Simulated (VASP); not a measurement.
# Band-edge properties of CdCl2, part 10 of 10

Aim: the gap of CdCl2, the masses at its band edges and their response to strain. The start is a computed cell from the Materials Project.

VASP 6.6.1, plane waves and PAW; the level of theory is named at each step.

So far, least gap on mesh and path (eV): step 3 (bands on a dense mesh) 2.99; step 8 (k-mesh 8×8×6, points per path segment 16) 2.99; step 10 (k-mesh 8×8×6, points per path segment 16, strain hydrostatic …) 2.97; step 18 (k-mesh 8×8×6, points per path segment 16, strain along y -0.5 %) 2.98; step 22 (k-mesh 8×8×6, points per path segment 16, strain along z -0.5 %) 2.97.

### 24. Bands of the strained cell

Level of this step: PBEsol; plane waves and PAW (Cd, Cl) (VASP).

INCAR reads:

```
SYSTEM = CdCl2
PREC = Accurate
ENCUT = 400
EDIFF = 1E-06
NELM = 100
ISMEAR = 0
SIGMA = 0.02
LREAL = .FALSE.
ALGO = Normal
GGA = PS
NBANDS = 26
LORBIT = 11
LWAVE = .FALSE.
LCHARG = .FALSE.
KPAR = 4
ISIF = 2
```

POSCAR reads:

```
CdCl2
1.0
    4.0770760000      0.0000000000      0.0000000000
    0.0000000000      4.0770760000      0.0000000000
    0.0000000000      0.0000000000      5.3732887800
Cd Cl
1 2
Direct
    0.5000000000      0.5000000000      0.5000000000
    0.0000000000      0.5000000000      0.2365689313
    0.5000000000      0.0000000000      0.7634310687
```

KPOINTS reads:

```
Automatic mesh
0
Gamma
8 8 6
0 0 0
```

KPOINTS_OPT reads:

```
Line mode
16
Line-mode
Reciprocal
  0.00000000   0.00000000   0.00000000 GAMMA
  0.00000000   0.50000000   0.00000000 X

  0.00000000   0.50000000   0.00000000 X
  0.50000000   0.50000000   0.00000000 M

  0.50000000   0.50000000   0.00000000 M
  0.00000000   0.00000000   0.00000000 GAMMA

  0.00000000   0.00000000   0.00000000 GAMMA
  0.00000000   0.00000000   0.50000000 Z

  0.00000000   0.00000000   0.50000000 Z
  0.00000000   0.50000000   0.50000000 R

  0.00000000   0.50000000   0.50000000 R
  0.50000000   0.50000000   0.50000000 A

  0.50000000   0.50000000   0.50000000 A
  0.00000000   0.00000000   0.50000000 Z

  0.00000000   0.50000000   0.00000000 X
  0.00000000   0.50000000   0.50000000 R

  0.50000000   0.50000000   0.00000000 M
  0.50000000   0.50000000   0.50000000 A
```

PAW data sets: Cd and Cl (PBE family, release 64).

On the command line:

```console
$ mpirun -np 4 vasp_std
```

The program printed:

```text
[... set-up lines as in an earlier step ...]
 entering main loop
       N       E                     dE             d eps       ncg     rms          rms(c)
DAV:   1     0.154566677552E+03    0.15457E+03   -0.10460E+04  3128   0.720E+02
DAV:   2     0.501355749035E+00   -0.15407E+03   -0.14761E+03  3758   0.208E+02
DAV:   3    -0.875660669546E+01   -0.92580E+01   -0.92172E+01  3880   0.524E+01
DAV:   4    -0.884303475605E+01   -0.86428E-01   -0.86407E-01  3876   0.521E+00
[...]
DAV:  12    -0.816118544402E+01   -0.37563E-04   -0.35393E-05  3380   0.306E-02    0.643E-03
DAV:  13    -0.816118897809E+01   -0.35341E-05   -0.43945E-06  3804   0.148E-02    0.697E-03
DAV:  14    -0.816118985917E+01   -0.88108E-06   -0.93788E-07  2920   0.526E-03
   1 F= -.81611899E+01 E0= -.81611899E+01  d E =-.456782E-11
 Start KPOINTS_OPT (optional k-point list driver)
k-point batch [1-60\144]
       N       E                     dE             ncg
DAV:   1    -0.620200348028E+03   -0.23336E+05     3192
DAV:   2    -0.965739194769E+04   -0.90372E+04     3740
DAV:   3    -0.101960601039E+05   -0.53867E+03     3914
DAV:   4    -0.102010011688E+05   -0.49411E+01     3806
DAV:   5    -0.102010763102E+05   -0.75141E-01     3944
DAV:   6    -0.102010778299E+05   -0.15197E-02     3782
DAV:   7    -0.102010778643E+05   -0.34442E-04     3940
DAV:   8    -0.102010778650E+05   -0.69856E-06     2848
[...]
k-point batch [121-144\144]
       N       E                     dE             ncg
DAV:   1     0.230326442437E+05   -0.18571E+05     1280
DAV:   2     0.195511970714E+05   -0.34814E+04     1490
DAV:   3     0.193505305320E+05   -0.20067E+03     1524
DAV:   4     0.193486872387E+05   -0.18433E+01     1704
DAV:   5     0.193486582535E+05   -0.28985E-01     1532
DAV:   6     0.193486576576E+05   -0.59587E-03     1686
DAV:   7     0.193486576442E+05   -0.13393E-04     1492
DAV:   8     0.193486576440E+05   -0.27411E-06     1348
```

Run time: 26 s. Hardware: 4 MPI ranks of Intel Xeon Platinum 8488C (Sapphire Rapids), shared host; peak memory 1 GiB; 93 s of CPU time.

From OUTCAR (step 24):

```text
  Total       -0.3957813     -0.3957813     -0.1358209      0.0000000      0.0000000      0.0000000
  in kB       -7.0995048     -7.0995048     -2.4363477      0.0000000      0.0000000      0.0000000
  external PRESSURE =      -5.5451191 kB  Pullay stress =       0.0000000 kB

 POSITION                                       TOTAL-FORCE (eV/Angst)
 -----------------------------------------------------------------------------------
      2.03854      2.03854      2.68664         0.000000     -0.000000      0.000000
      0.00000      2.03854      1.27115         0.000000      0.000000      0.003150
      2.03854      0.00000      4.10214        -0.000000      0.000000     -0.003150
 -----------------------------------------------------------------------------------
    total drift:                                0.000000      0.000000      0.000000

  FREE ENERGIE OF THE ION-ELECTRON SYSTEM (eV)
  ---------------------------------------------------
  free  energy   TOTEN  =        -8.1611898592 eV

  energy  without entropy=       -8.1611898592  energy(sigma->0) =       -8.16118986

[... 2 parts as in an earlier step ...]

[... 1 further part left out ...]
[key lines of the parts left out:]
E-fermi :  -1.4658
```

The electronic bands at the labelled points (eV, zero at the valence-band top; v1 is the highest filled band, c1 the lowest empty one):

```tsv
point	v4	v3	v2	v1	c1	c2	c3	c4
Γ	-1.32	-0.05	0.00	0.00	3.00	5.94	8.21	9.61
0.47 of the way	-1.14	-0.59	-0.34	-0.07	3.93	6.77	8.04	9.68
X	-0.99	-0.97	-0.87	-0.22	4.97	7.44	7.97	9.63
0.47 of the way	-1.37	-1.03	-1.02	-0.40	5.45	6.91	7.41	9.13
M	-1.24	-1.19	-1.19	-0.46	5.73	6.27	6.27	9.42
0.47 of the way	-1.50	-0.87	-0.66	-0.36	4.93	7.41	7.42	9.20
Γ	-1.32	-0.05	0.00	0.00	3.00	5.94	8.21	9.61
0.47 of the way	-1.22	-0.39	-0.11	-0.11	3.57	5.99	8.47	9.68
Z	-1.05	-0.76	-0.29	-0.29	4.38	5.84	9.17	9.70
0.47 of the way	-0.95	-0.49	-0.30	-0.26	4.47	6.77	8.28	9.33
R	-0.82	-0.39	-0.28	-0.22	4.30	7.41	8.51	8.83
0.47 of the way	-1.66	-0.72	-0.60	-0.40	5.31	7.75	8.00	9.28
A	-1.40	-1.40	-1.05	-0.72	6.20	7.57	7.57	10.08
0.53 of the way	-1.26	-0.92	-0.34	-0.21	5.05	7.61	8.15	8.38
Z	-1.05	-0.76	-0.29	-0.29	4.38	5.84	9.17	9.70
jump to X	-0.99	-0.97	-0.87	-0.22	4.97	7.44	7.97	9.63
0.47 of the way	-0.85	-0.70	-0.58	-0.22	4.66	7.46	8.20	9.21
R	-0.82	-0.39	-0.28	-0.22	4.30	7.41	8.51	8.83
jump to M	-1.24	-1.19	-1.19	-0.46	5.73	6.27	6.27	9.42
0.47 of the way	-1.28	-1.28	-1.18	-0.56	5.94	6.76	6.76	9.66
A	-1.40	-1.40	-1.05	-0.72	6.20	7.57	7.57	10.08
```

Of the projections kept (Cd, Cl), the largest for each band there; the rest of the weight can lie on other orbitals:

```tsv
point	v4	v3	v2	v1	c1	c2	c3	c4
Γ	Cl 0.86	Cl 0.89	Cl 0.91	Cl 0.91	Cd 0.54	Cd 0.87	Cd 0.87	Cd 0.80
X	Cl 0.93	Cl 0.83	Cl 0.80	Cl 0.97	Cd 0.54	Cl 0.68	Cd 0.65	Cd 0.83
M	Cl 0.90	Cl 0.92	Cl 0.92	Cl 1.00	Cd 0.65	Cd 0.69	Cd 0.69	Cd 0.69
Γ	Cl 0.86	Cl 0.89	Cl 0.91	Cl 0.91	Cd 0.54	Cd 0.87	Cd 0.87	Cd 0.80
Z	Cl 0.84	Cl 0.85	Cl 0.92	Cl 0.92	Cl 0.55	Cd 0.64	Cd 0.84	Cd 0.52
R	Cl 0.80	Cl 0.86	Cl 0.96	Cl 0.97	Cd 0.66	Cl 0.61	Cl 0.58	Cd 0.89
```

For the least gap on mesh and path, step 8 gave 2.99 eV; this run, with strain along z 0.5 %, gives 3.00 eV.

### 25. Deformation of the gap

This step: gap under strain, PBEsol; plane waves and PAW (VASP 6.6.1).

The slopes are differences of the gaps above.

No new run; the numbers come from the runs before.

Linear strain along the axis, or along all three; slopes differ where strain splits an edge or moves it to another point. Gap under strain:

```tsv
strain	gap at -0.5 % (eV)	gap unstrained (eV)	gap at +0.5 % (eV)	slope under compression (eV per unit strain)	slope under tension (eV per unit strain)
hydrostatic	2.971	2.986	2.999	2.92	2.76
along x	2.979	2.986	2.982	1.24	-0.78
along y	2.979	2.986	2.982	1.24	-0.78
along z	2.975	2.986	2.996	2.2	2.16
```

### 26. Orbitals for bands with HSE06

This step: PBE; plane waves and PAW (Cd, Cl) (VASP 6.6.1).

The hybrid starts from PBE orbitals, which saves many expensive cycles.

INCAR reads:

```
SYSTEM = CdCl2
PREC = Accurate
ENCUT = 400
EDIFF = 1E-05
NELM = 100
ISMEAR = 0
SIGMA = 0.02
LREAL = .FALSE.
ALGO = Normal
GGA = PE
NBANDS = 19
LORBIT = 11
LWAVE = .TRUE.
LCHARG = .FALSE.
KPAR = 4
```

POSCAR reads:

```
CdCl2
1.0
    4.0770760000      0.0000000000      0.0000000000
    0.0000000000      4.0770760000      0.0000000000
    0.0000000000      0.0000000000      5.3465560000
Cd Cl
1 2
Direct
    0.5000000000      0.5000000000      0.5000000000
    0.0000000000      0.5000000000      0.2354569280
    0.5000000000      0.0000000000      0.7645430720
```

KPOINTS reads:

```
Automatic mesh
0
Gamma
4 4 4
0 0 0
```

On the command line:

```console
$ mpirun -np 4 vasp_std
```

The program printed:

```text
[banner, memory and clock lines left out]
running    4 mpi-ranks, on    1 nodes
 distrk:  each k-point on    1 cores,    4 groups
 distr:  one band on    1 cores,    1 groups

 POSCAR found type information on POSCAR CdCl
 POSCAR found :  2 types and       3 ions
 LDA part: xc-table for (Slater+PW92), standard interpolation
 POSCAR, INCAR and KPOINTS ok, starting setup
 FFT: planning ... GRIDC
 FFT: planning ... GRID_SOFT
 FFT: planning ... GRID
 WAVECAR not read
 entering main loop
       N       E                     dE             d eps       ncg     rms          rms(c)
DAV:   1     0.155301761348E+03    0.15530E+03   -0.10743E+04   684   0.978E+02
DAV:   2     0.114293724815E+01   -0.15416E+03   -0.15090E+03   848   0.261E+02
DAV:   3    -0.817080131082E+01   -0.93137E+01   -0.92831E+01   794   0.656E+01
DAV:   4    -0.827881131845E+01   -0.10801E+00   -0.10797E+00   818   0.757E+00
DAV:   5    -0.828053433986E+01   -0.17230E-02   -0.17230E-02   851   0.929E-01    0.815E+00
DAV:   6    -0.757743284484E+01    0.70310E+00   -0.12158E+00   892   0.148E+01    0.675E+00
DAV:   7    -0.751673478201E+01    0.60698E-01   -0.44999E-01   752   0.486E+00    0.335E+00
DAV:   8    -0.751506142265E+01    0.16734E-02   -0.92219E-02   835   0.355E+00    0.649E-01
DAV:   9    -0.751281568416E+01    0.22457E-02   -0.14006E-02   774   0.165E+00    0.228E-01
DAV:  10    -0.751326699007E+01   -0.45131E-03   -0.16650E-03   749   0.292E-01    0.598E-02
DAV:  11    -0.751332504357E+01   -0.58054E-04   -0.11295E-04   847   0.113E-01    0.390E-02
DAV:  12    -0.751339088541E+01   -0.65842E-04   -0.72947E-05   720   0.675E-02    0.627E-03
DAV:  13    -0.751339169996E+01   -0.81455E-06   -0.38213E-06   661   0.235E-02
   1 F= -.75133917E+01 E0= -.75133917E+01  d E =-.172373E-23
 writing wavefunctions
```

Wall time 4.2 s (4 MPI ranks); peak memory 0.67 GiB; 13 s of CPU time.

OUTCAR, selected parts (step 26):

```text
   k-points           NKPTS =     18   k-points in BZ     NKDIM =     18   number of bands    NBANDS=     19

   NELECT =      26.0000    total number of electrons

 E-fermi :  -1.3110

 k-point     1 :       0.0000    0.0000    0.0000
  band No.  band energies     occupation
    ...
      9      -2.7525      2.00000
     10      -2.7525      2.00000
     11      -1.4966      2.00000
     12      -1.4478      2.00000
     13      -1.4478      2.00000
     14       1.6677      0.00000
     15       4.6438      0.00000
     16       6.8980      0.00000
     17       8.2758      0.00000
     18       8.2758      0.00000
    ...

  Total        0.7906506      0.7906506      0.9343970      0.0000000      0.0000000      0.0000000
  in kB       14.2535641     14.2535641     16.8449707      0.0000000      0.0000000      0.0000000
  external PRESSURE =      15.1173663 kB  Pullay stress =       0.0000000 kB

 POSITION                                       TOTAL-FORCE (eV/Angst)
 -----------------------------------------------------------------------------------
      2.03854      2.03854      2.67328        -0.000000     -0.000000     -0.000000
      0.00000      2.03854      1.25888         0.000000      0.000000     -0.223657
      2.03854      0.00000      4.08767        -0.000000      0.000000      0.223657
 -----------------------------------------------------------------------------------
    total drift:                                0.000000      0.000000      0.000000

  FREE ENERGIE OF THE ION-ELECTRON SYSTEM (eV)
  ---------------------------------------------------
  free  energy   TOTEN  =        -7.5133917000 eV

  energy  without entropy=       -7.5133917000  energy(sigma->0) =       -7.51339170

[... 6 parts as in an earlier step ...]

[... 10 further parts left out ...]
```

A gap read on the k-mesh alone can miss the band edges.

Numbers from this step:

```yaml
scf_cycles: 13
bands: 19
irreducible_k_points: 18
free_energy_toten: -7.513 eV
fermi_energy: -1.311 eV
pressure: 1.512 GPa
gap_on_the_k_mesh: 3.115 eV
least_direct_gap_on_the_k_mesh: 3.115 eV
```

Force by atom:

```tsv
atom	x (eV/Å)	y (eV/Å)	z (eV/Å)	size
Cd1	0.000	0.000	0.000	0.000
Cl2	0.000	0.000	-0.224	0.224
Cl3	0.000	0.000	0.224	0.224
```

At this level the gap is 3.12 eV on the k-mesh of the self-consistent run, which can miss the band edges.

### 27. Bands with HSE06

This step: HSE06; plane waves and PAW (Cd, Cl) (VASP 6.6.1).

A quarter of screened exact exchange corrects much of the semilocal gap error; its cost forces a coarser mesh.

INCAR reads:

```
SYSTEM = CdCl2
PREC = Accurate
ENCUT = 400
EDIFF = 1E-06
NELM = 100
ISMEAR = 0
SIGMA = 0.02
LREAL = .FALSE.
ALGO = Normal
LHFCALC = .TRUE.
AEXX = 0.25
GGA = PE
HFSCREEN = 0.2
LASPH = .TRUE.
NBANDS = 19
PRECFOCK = Fast
LORBIT = 11
LWAVE = .FALSE.
LCHARG = .FALSE.
KPAR = 4
ISIF = 2
```

POSCAR is that of step 26.

KPOINTS is that of step 26.

Changes to KPOINTS_OPT since step 24:

```diff
@@ -1,3 +1,3 @@
 Line mode
-16
+8
 Line-mode
```

The WAVECAR or CHGCAR of an earlier step is read.

On the command line:

```console
$ mpirun -np 4 vasp_std
```

The program printed:

```text
[banner, memory and clock lines left out]
running    4 mpi-ranks, on    1 nodes
 distrk:  each k-point on    1 cores,    4 groups
 distr:  one band on    1 cores,    1 groups

 POSCAR found type information on POSCAR CdCl
 POSCAR found :  2 types and       3 ions
 LDA part: xc-table for (Slater+PW92), standard interpolation
 found WAVECAR, reading the header
 POSCAR, INCAR and KPOINTS ok, starting setup
 FFT: planning ... GRIDC
 FFT: planning ... GRID_SOFT
 FFT: planning ... GRID
 reading WAVECAR
 the WAVECAR file was read successfully
 initial charge from wavefunction
 entering main loop
       N       E                     dE             d eps       ncg     rms          rms(c)
DAV:   1    -0.964421335858E+01   -0.96442E+01   -0.46914E-01   687   0.567E+00    0.159E+00
DAV:   2    -0.964839838758E+01   -0.41850E-02   -0.37362E-02   797   0.211E+00    0.918E-01
DAV:   3    -0.964686132224E+01    0.15371E-02   -0.34945E-03   870   0.580E-01    0.559E-01
DAV:   4    -0.964659467829E+01    0.26664E-03   -0.61600E-04   750   0.198E-01    0.343E-01
DAV:   5    -0.964653489810E+01    0.59780E-04   -0.88246E-05   763   0.727E-02    0.206E-01
DAV:   6    -0.964651420370E+01    0.20694E-04   -0.15739E-05   791   0.323E-02    0.122E-01
DAV:   7    -0.964650758687E+01    0.66168E-05   -0.58754E-06   774   0.186E-02    0.720E-02
DAV:   8    -0.964650578836E+01    0.17985E-05   -0.20716E-06   656   0.111E-02    0.427E-02
DAV:   9    -0.964650549296E+01    0.29540E-06   -0.86283E-07   584   0.734E-03
   1 F= -.96465055E+01 E0= -.96465055E+01  d E =-.133964E-30
 Start KPOINTS_OPT (optional k-point list driver)
k-point batch [1-18\72]
       N       E                     dE             ncg
DAV:   1    -0.138826720527E+03   -0.97353E+04      684
DAV:   2    -0.345311645553E+04   -0.33143E+04      775
DAV:   3    -0.373426546849E+04   -0.28115E+03      787
DAV:   4    -0.374010882460E+04   -0.58434E+01      824
DAV:   5    -0.374017429992E+04   -0.65475E-01      812
DAV:   6    -0.374017542740E+04   -0.11275E-02      860
DAV:   7    -0.374017545028E+04   -0.22883E-04      870
DAV:   8    -0.374017545079E+04   -0.50650E-06      643
[...]
k-point batch [55-72\72]
       N       E                     dE             ncg
DAV:   1    -0.198663618845E+03   -0.11980E+05      692
DAV:   2    -0.348571285095E+04   -0.32870E+04      770
DAV:   3    -0.375163270812E+04   -0.26592E+03      786
DAV:   4    -0.375701580014E+04   -0.53831E+01      868
DAV:   5    -0.375707470319E+04   -0.58903E-01      871
DAV:   6    -0.375707562042E+04   -0.91723E-03      875
DAV:   7    -0.375707564042E+04   -0.19995E-04      880
DAV:   8    -0.375707564089E+04   -0.46770E-06      669
```

Wall time 6 min (4 MPI ranks); peak memory 1.3 GiB.

OUTCAR, selected parts (step 27):

```text
   k-points           NKPTS =     18   k-points in BZ     NKDIM =     64   number of bands    NBANDS=     19

   NELECT =      26.0000    total number of electrons

  exchange ACFDT corr.  =         0.00000000  see jH, gK, PRB 81, 115126

 E-fermi :  -2.2709

 k-point     1 :       0.0000    0.0000    0.0000
  band No.  band energies     occupation
    ...
      9      -3.7731      2.00000
     10      -3.7731      2.00000
     11      -2.4382      2.00000
     12      -2.4298      2.00000
     13      -2.4298      2.00000
     14       2.0963      0.00000
     15       5.0021      0.00000
     16       7.2814      0.00000
     17       8.9145      0.00000
     18       8.9145      0.00000
    ...

  Total        0.3364507      0.3364507      0.4012597      0.0000000      0.0000000      0.0000000
  in kB        6.0654114      6.0654114      7.2337643      0.0000000      0.0000000      0.0000000
  external PRESSURE =       6.4548623 kB  Pullay stress =       0.0000000 kB

 POSITION                                       TOTAL-FORCE (eV/Angst)
 -----------------------------------------------------------------------------------
      2.03854      2.03854      2.67328        -0.000000     -0.000000      0.000000
      0.00000      2.03854      1.25888         0.000000      0.000000     -0.074532
      2.03854      0.00000      4.08767         0.000000     -0.000000      0.074532
 -----------------------------------------------------------------------------------
    total drift:                                0.000002      0.000001      0.000020

  FREE ENERGIE OF THE ION-ELECTRON SYSTEM (eV)
  ---------------------------------------------------
  free  energy   TOTEN  =        -9.6465054930 eV

  energy  without entropy=       -9.6465054930  energy(sigma->0) =       -9.64650549

[... 7 parts as in an earlier step ...]

[... 9 further parts left out ...]
```

The k-mesh is coarse for exact exchange; levels may shift by about 0.1 eV on a finer one.

Numbers from this step:

| Property | Result |
| --- | --- |
| SCF cycles | 9 |
| free energy (TOTEN) | -9.647 eV |
| Fermi energy | -2.271 eV |
| pressure | 0.6455 GPa |
| least gap on mesh and path | 4.526 eV |
| least direct gap on mesh and path | 4.526 eV |

The electronic bands at the labelled points (eV, zero at the valence-band top; v1 is the highest filled band, c1 the lowest empty one):

```tsv
point	v4	v3	v2	v1	c1	c2	c3	c4
Γ	-1.34	-0.01	0.00	0.00	4.53	7.43	9.71	11.34
0.43 of the way	-1.18	-0.56	-0.27	-0.07	5.37	8.17	9.69	11.43
X	-1.06	-0.98	-0.83	-0.29	6.68	9.00	9.56	11.39
0.43 of the way	-1.27	-1.10	-1.03	-0.45	7.12	8.50	9.12	10.64
M	-1.39	-1.20	-1.20	-0.52	7.45	7.74	7.74	10.93
0.43 of the way	-1.50	-1.01	-0.72	-0.43	6.71	8.87	8.89	11.11
Γ	-1.34	-0.01	0.00	0.00	4.53	7.43	9.71	11.34
0.43 of the way	-1.24	-0.30	-0.11	-0.11	5.03	7.52	9.94	11.41
Z	-1.03	-0.77	-0.34	-0.34	6.01	7.38	10.72	11.22
0.57 of the way	-0.88	-0.43	-0.31	-0.31	6.09	8.66	9.79	10.86
R	-0.77	-0.35	-0.29	-0.29	5.94	8.97	10.21	10.48
0.57 of the way	-1.86	-0.86	-0.79	-0.52	7.34	9.36	9.43	11.01
A	-1.40	-1.40	-1.16	-0.82	8.00	9.15	9.15	11.64
0.43 of the way	-1.36	-1.13	-0.46	-0.32	7.06	9.44	9.83	10.02
Z	-1.03	-0.77	-0.34	-0.34	6.01	7.38	10.72	11.22
jump to X	-1.06	-0.98	-0.83	-0.29	6.68	9.00	9.56	11.39
0.43 of the way	-0.80	-0.72	-0.65	-0.29	6.37	9.03	9.79	10.96
R	-0.77	-0.35	-0.29	-0.29	5.94	8.97	10.21	10.48
jump to M	-1.39	-1.20	-1.20	-0.52	7.45	7.74	7.74	10.93
0.43 of the way	-1.32	-1.28	-1.28	-0.62	7.66	8.19	8.19	11.15
A	-1.40	-1.40	-1.16	-0.82	8.00	9.15	9.15	11.64
```

Of the projections kept (Cd, Cl), the largest for each band there; the rest of the weight can lie on other orbitals:

```tsv
point	v4	v3	v2	v1	c1	c2	c3	c4
Γ	Cl 0.88	Cl 0.90	Cl 0.91	Cl 0.91	Cd 0.57	Cd 0.88	Cd 0.89	Cd 0.81
X	Cl 0.94	Cl 0.85	Cl 0.82	Cl 0.97	Cd 0.58	Cl 0.67	Cd 0.66	Cd 0.83
M	Cl 0.92	Cl 0.92	Cl 0.92	Cl 1.00	Cd 0.69	Cd 0.70	Cd 0.70	Cd 0.69
Γ	Cl 0.88	Cl 0.90	Cl 0.91	Cl 0.91	Cd 0.57	Cd 0.88	Cd 0.89	Cd 0.81
Z	Cl 0.86	Cl 0.87	Cl 0.92	Cl 0.92	Cl 0.51	Cd 0.64	Cd 0.87	Cd 0.55
R	Cl 0.82	Cl 0.87	Cl 0.96	Cl 0.97	Cd 0.69	Cl 0.61	Cl 0.57	Cd 0.90
```

Force by atom:

```tsv
atom	x (eV/Å)	y (eV/Å)	z (eV/Å)	size
Cd1	0.0000	0.0000	0.0000	0.0000
Cl2	0.0000	0.0000	-0.0745	0.0745
Cl3	0.0000	0.0000	0.0745	0.0745
```

At this level the gap is 4.53 eV.

### 28. What came out

```json
{
 "gap, PBEsol": "2.99 eV",
 "gap with spin-orbit coupling": "2.96 eV",
 "gap, HSE06 without spin-orbit coupling": "4.53 eV",
 "electron masses, over edge bands and x, y, z, with spin-orbit coupling": "0.36 to 0.41 electron masses",
 "hole masses, over edge bands and x, y, z, with spin-orbit coupling": "0.67 to 2.2 electron masses",
 "mean electronic dielectric constant": "3.10"
}
```

In words: In this P-4m2 structure, which need not be the stable phase, the PBEsol gap is 2.99 eV and direct. Spin-orbit coupling changes the gap by -0.02 eV. HSE06, on a coarser mesh, gives 4.53 eV, 1.54 eV more. The two step lengths give masses within 269 % of each other, so some bands are far from parabolic or cross near the edge, and a single mass describes them poorly. The strain series leaves spin-orbit coupling out, which changes how the degenerate top splits under uniaxial strain, so those slopes would differ with it. Stretching all axes by 0.5 % moves the gap by +14 meV. Where a small direct gap sets a mass, a semilocal functional that makes the gap too small makes the mass too light; phonons, excitons and temperature are left out.

[Lines on the potential files, build, host, timing and source positions are cut from VASP's logs without a mark.]

[Logs are printed without paths, hosts, clocks, repeated set-up lines and the standing remarks that a program may print on its own settings, such as how far it seeks lower states.]

[Hosts, paths, dates, database ids (printed as entryN), source tags and the programs' standing remarks are cut or masked in the printed files.]

[In band tables of VASP the shares of atoms and orbitals are scaled to a sum of 1 inside the atoms' spheres.]
